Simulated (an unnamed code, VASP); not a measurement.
# Cross-check of BiClO between VASP and the unnamed code, part 2 of 2

One calculation is typed for both programs; each brings its own data sets. How far apart do they land? The cell is taken from a series of runs on this material, whose earlier steps may have relaxed, scaled, displaced or heated it; both programs get it as it stands.

VASP 6.6.1 and the unnamed code, in part a development build.

So far. Step 2 (VASP: single point, PBE): The run ends at a pressure of 4.19 GPa, with forces up to 0.39 eV/Å.

## Step 3: unnamed code: single point, PBE

Level of this step: the unnamed code beside VASP: Kohn-Sham DFT, plane waves, PBE (unnamed code).

Unnamed-code runs on PAW files that the input asks for by source.

The same cell, functional, mesh and smearing now go to the unnamed code, which takes its cutoff from its data sets.

Input file input.yaml:

```yaml
crystal:
  lattice:
    - [3.88551, 0.0, 0.0]
    - [0.0, 3.88551, 0.0]
    - [0.0, 0.0, 7.3489]
  atoms:
    - { symbol: Bi, position: [0.0, 0.5, 0.67096] }
    - { symbol: Bi, position: [0.5, 0.0, 0.32904] }
    - { symbol: Cl, position: [0.5, 0.0, 0.8528] }
    - { symbol: Cl, position: [0.0, 0.5, 0.1472] }
    - { symbol: O, position: [0.5, 0.5, 0.5] }
    - { symbol: O, position: [0.0, 0.0, 0.5] }
kpoints:
  mp_grid: { grid: [6, 6, 4] }
scf:
  occupations: { method: fermi_dirac, width: 0.02 }
  n_bands: 44
hamiltonian:
  xc: pbe
  pseudopotentials: { kind: paw, source: dft }
output:
  forces: true
  core_levels:
    shells: { Cl: "2p", Bi: "4f" }
    counted_from: conduction_bottom
    add_spin: false
```

On the command line:

```sh
> dft run input.yaml --threads 4 --pin off --max-ram 8192MiB --backend cpu --events-out ev --progress --plain --runs-dir out
```

Numbers of over 12 decimals in the logs are rounded to 6 here.

Log:

```text
Engine: dft (development build), x86_64-unknown-linux-gnu
Pseudopotentials: kind: paw
Pseudopotential: Bi, paw, valence charge 23, recommended cutoff 500 eV (normal), Bi.paw
Pseudopotential: Cl, paw, valence charge 7, recommended cutoff 660 eV (normal), Cl.paw
Pseudopotential: O, paw, valence charge 6, recommended cutoff 930 eV (normal), O.paw
Functional definition: PBE
  parameter kappa = 0.804
  parameter beta = 0.066725
  exchange = pbe_x(kappa = kappa, mu = beta*pi^2/3)
  correlation = pbe_c(beta = beta)
Crystal: 6 atoms, lattice volume = 110.948 Å³
Basis set: ecut = 930 eV, 7193 PW (Γ), exchange–correlation on 90×90×180 points (8 copies of the dense FFT grid, shifted against one another)
Bands: 44, of which v1, the nominal top of the filled ones, is band 36 counted from 1 (35 counted from 0)
Symmetry: 16 space group operations
Space group: P4/nmm (ITA 129), of the structure as read, at distance tolerance 4.8e-5 Å
k-points: 30 of 144
Non-local potential: Bi, projectors of the file, l = 0: 3, l = 1: 3, l = 2: 3, l = 3: 2
Non-local potential: Cl, projectors of the file, l = 0: 2, l = 1: 2, l = 2: 2, l = 3: 1
Non-local potential: O, projectors of the file, l = 0: 2, l = 1: 2, l = 2: 1
PAW form: soft (Blöchl's): semilocal exchange-correlation on the pseudo side does not see the compensation charge
PAW one-centre angular grid: Bi, 590 points (default); XC on 64 Gauss nodes
PAW one-centre angular grid: Cl, 194 points (default); XC on 64 Gauss nodes
PAW one-centre angular grid: O, 110 points (default); XC on 64 Gauss nodes
Initial density: superposition of atomic densities (chi_scale 0.1, normalization cell, long waves kept (reshape's long-wave potential 0.09 eV rms))
Initial wavefunctions: pseudopotential atomic-orbital guess
Functional: x = pbe(κ = 0.804, μ = 0.219515), c = pbe(β = 0.066725)
SCF iter   1: F=—  HF=-35444.316290 eV  |F-HF|=—  |Δ(HF+E_count)|=         —  Δρ=6.45e-2  dr2=5.14e0  ethr=1.00e0 (applied; sched 1.00e-1)  ⟨swp⟩=1.7  Hψ=4316  notcnv=0
PPCG with updated residuals, in single precision, makes this SCF's iterations, and the Davidson solver those that may end it; pin scf.eigensolver.kind: davidson to have it make every one
preconditioner: auto → Resta (q_TF=auto, 2.539 Å⁻¹)  ε∞=3.0  [insulator: Δε(μ)=2.001 eV  Ē_g=18.518 eV  σ=0.020 eV  W_gap=1.00  n_scr=36 (ndim 8)  ℏωp=26.4 eV  f_vac=0.016  D(μ)=0.00/eV (n_scr^D=0)  ε∞_Penn≈3.0]
SCF iter   2: F=—  HF=-35443.129647 eV  |F-HF|=—  |Δ(HF+E_count)|=    1.19e0  Δρ=3.53e-2  dr2=8.72e-1  ethr=7.14e-3  ⟨swp⟩=2.3  Hψ=3930  notcnv=0
SCF iter   3: F=—  HF=-35442.981487 eV  |F-HF|=—  |Δ(HF+E_count)|=   1.48e-1  Δρ=1.71e-2  dr2=2.84e-1  ethr=1.21e-3  ⟨swp⟩=2.0  Hψ=3630  notcnv=0
SCF iter   4: F=—  HF=-35442.946449 eV  |F-HF|=—  |Δ(HF+E_count)|=   3.50e-2  Δρ=7.18e-3  dr2=2.39e-2  ethr=3.94e-4  ⟨swp⟩=2.0  Hψ=3491  notcnv=0
SCF iter   5: F=—  HF=-35442.953538 eV  |F-HF|=—  |Δ(HF+E_count)|=   7.09e-3  Δρ=1.12e-3  dr2=1.60e-3  ethr=3.31e-5  ⟨swp⟩=2.0  Hψ=3531  notcnv=0
SCF iter   6: F=—  HF=-35442.953883 eV  |F-HF|=—  |Δ(HF+E_count)|=   3.45e-4  Δρ=4.04e-4  dr2=1.22e-4  ethr=2.22e-6  ⟨swp⟩=2.0  Hψ=3684  notcnv=0
SCF iter   7: F=—  HF=-35442.953784 eV  |F-HF|=—  |Δ(HF+E_count)|=   9.91e-5  Δρ=9.33e-5  dr2=7.13e-6  ethr=1.69e-7  ⟨swp⟩=2.2  Hψ=3963  notcnv=0
SCF iter   8: F=—  HF=-35442.953783 eV  |F-HF|=—  |Δ(HF+E_count)|=   1.09e-6  Δρ=1.82e-5  dr2=3.69e-7  ethr=9.90e-9  ⟨swp⟩=2.0  Hψ=4079  notcnv=0
iter 9 solved again at ethr=4.03e-11 eV; its pass at ethr=5.12e-10 eV (dr2=2.90e-8 eV) is discarded
SCF iter   9: F=-35442.953783 eV  HF=-35442.953783 eV  |F-HF|=1.95e-8  |Δ(HF+E_count)|=   4.12e-7  Δρ=5.70e-6  dr2=2.89e-8  ethr=4.03e-11  ⟨swp⟩=2.0  Hψ=6105  notcnv=0
SCF 1 converged in 9 iterations: F = -35442.953783 eV  dr2 = 2.89e-8
  Residual-converged pass: ⟨swp⟩=3.0  Hψ=2834  notcnv=0  max |occ|·‖R‖ = 6.5e-6 eV (tolerance 6.7e-6 eV)  dr2=2.89e-8  dr2_onsite=1.89e-9  max |Δocc| = 0.0e0
  greatest PAW one-centre occupation: 1.000 electrons in one spin orbital (limit 2), on the Bi atom at site 1 (counted from 0), in its partial waves of l = 0
── core hole 1/2: 4f of Bi 0 ──
── 4f of Bi 0: 159.692 eV over the cell without the hole, in 11 iterations ──
── core hole 2/2: 2p of Cl 2 ──
── 2p of Cl 2: 199.412 eV over the cell without the hole, in 13 iterations ──
SCF converged after 9 iterations
Free energy (F): -35442.953783 eV
Harris-Foulkes:  -35442.953783 eV  (|F-HF|=1.95e-8)
Internal energy: -35442.953783 eV  (E = F + TS)
E sigma→0 (E₀):  -35442.953783 eV
Fermi energy:    10.154727 eV
--- Per-component energies (eV) ---
  E_band       = -1694.977490
  E_kinetic    = 2006.684489
  E_local      = -14564.163034  (includes V_loc(G=0)·N_el)
  E_nonlocal   = 3268.112553
  E_hartree    = 5381.942117
  E_xc         = -1929.155899
  E_vxc        = -1030.640232  (∫ρ·V_xc dr)
  E_paw        = -22308.879897  (= ΣΔE_a)
  E_vpaw       = -2138.859706  (= ΣTr[D̂ρ^β])
  E_aug_tail   = -0.000005  (compensation charges beyond the density's cutoff)
  E_ewald      = -7297.494108
  E_smearing   = -0.000000  (= −TS)
  E_closure    = -0.000000  (closes the sum)
  Σ components = -35442.953783   (vs F -35442.953783, Δ=0.00e0)
--- Forces (eV/Å), atoms counted from 1 ---
  atom   1  Bi     0.00000000     0.00000000     0.34170014
  atom   2  Bi     0.00000000     0.00000000    -0.34170014
  atom   3  Cl     0.00000000     0.00000000     0.02473940
  atom   4  Cl     0.00000000     0.00000000    -0.02473940
  atom   5  O      0.00000000     0.00000000    -0.00000000
  atom   6  O      0.00000000     0.00000000     0.00000000
  max |Σ_I F_I| component (acoustic sum rule): 0.00e0 eV/Å
--- Band table (eV; the first three rows and the last of 30) ---
  k-point 0: bands = [... 32 lower, 7.7641, 7.7641, 7.8515, 8.0850, 11.9717, 12.6695, 14.2149, 14.2149, ... 4 higher]
  k-point 1: bands = [... 32 lower, 7.8992, 7.8992, 8.0927, 8.3081, 11.7145, 12.2940, 14.2238, 14.2238, ... 4 higher]
  k-point 2: bands = [... 32 lower, 8.0208, 8.0208, 8.4262, 8.4529, 11.4783, 11.8904, 14.2339, 14.2339, ... 4 higher]
  k-point 29: bands = [... 32 lower, 7.4131, 7.4131, 8.1826, 8.1826, 13.3572, 13.3572, 14.9481, 14.9481, ... 4 higher]
fft plans: ranked — 0 lengths (probe disabled); 12 noted on the structural route
--- Core levels from the conduction bottom, as differences alone (as output.core_levels.counted_from types it; a hole's nearest image at 3.9 Å) ---
  the holes have no spin, as output.core_levels.add_spin types it
  atom         alike  shell      binding/eV   shift/eV difference/eV images/eV   SCF
  Bi 0             2     4f               –     +0.000       159.692         –    11
  Cl 2             2     2p               –     +0.000       199.412         –    13
  the dataset of Bi with a 4f hole: scattering error 0.006 eV; outside its bounds: its channels together can move a line by 0.060 eV; free atom: Dirac core, large and small components
  the two lines of Bi's 4f: 4f5/2 +2.998 eV and 4f7/2 -2.248 eV off its levels, 3 : 4 in strength
  the dataset of Cl with a 2p hole: scattering error 0.001 eV; free atom: scalar-relativistic, large components
  the two lines of Cl's 2p: 2p1/2 +1.086 eV and 2p3/2 -0.543 eV off its levels, 1 : 2 in strength
```

The job ended after 30 s (4 threads of Intel Xeon Platinum 8488C (Sapphire Rapids), shared host; peak memory 1.1 GiB).

## Step 4: Side by side

Known differences besides the potentials themselves: the data sets hold 72 valence electrons in the unnamed code (on PAW files that the input asks for by source) and 56 in VASP; the cutoff is 930 eV in the unnamed code and 520 eV in VASP. Total energies have different zeros and are not compared.

Both answers:

```
              quantity  unnamed  VASP  difference
gap on the k mesh (eV)   2.688  2.678      +0.010
```

Forces (eV/Å; atoms numbered as in POSCAR):

```
atom       unnamed x, y, z          VASP x, y, z
 Bi1   0.000, 0.000, 0.342   0.000, 0.000, 0.386
 Bi2  0.000, 0.000, -0.342  0.000, 0.000, -0.386
 Cl3   0.000, 0.000, 0.025   0.000, 0.000, 0.025
 Cl4  0.000, 0.000, -0.025  0.000, 0.000, -0.025
  O5   0.000, 0.000, 0.000   0.000, 0.000, 0.000
  O6   0.000, 0.000, 0.000   0.000, 0.000, 0.000
```

The forces differ by 15 meV/Å r.m.s., which is 11.6 % of the r.m.s. force of 0.129 eV/Å (both taken over all components). A gap on the mesh is an upper bound, since the band edges may lie between its points; neither run holds spin-orbit coupling, which can move the band edges of a compound of Bi.

## Step 5: Summary of results

```
r.m.s. force difference (single point, PBE) : 15 meV/Å
```

The r.m.s. force difference is 15 meV/Å (single point, PBE), beyond the 12 meV/Å picked in this series as the mark of a large difference. The data sets hold unlike numbers of valence electrons (72 in the unnamed code and 56 in VASP), so part of the differences may come from the potentials. What causes the difference of the single point, PBE pair stays open here. Such differences can come from data sets, numerical settings and the points named under the comparisons, not from the functional's error against experiment.

[Lines on the potential files, build, host, timing and source positions are cut from VASP's logs without a mark.]

[Logs are printed without paths, hosts, clocks, repeated set-up lines and the standing remarks that a program may print on its own settings, such as how far it seeks lower states.]

[Hosts, paths, dates, database ids (printed as entryN), source tags and the programs' standing remarks are cut or masked in the printed files.]

[VASP runs that did not converge can be left out without a line of their own.]
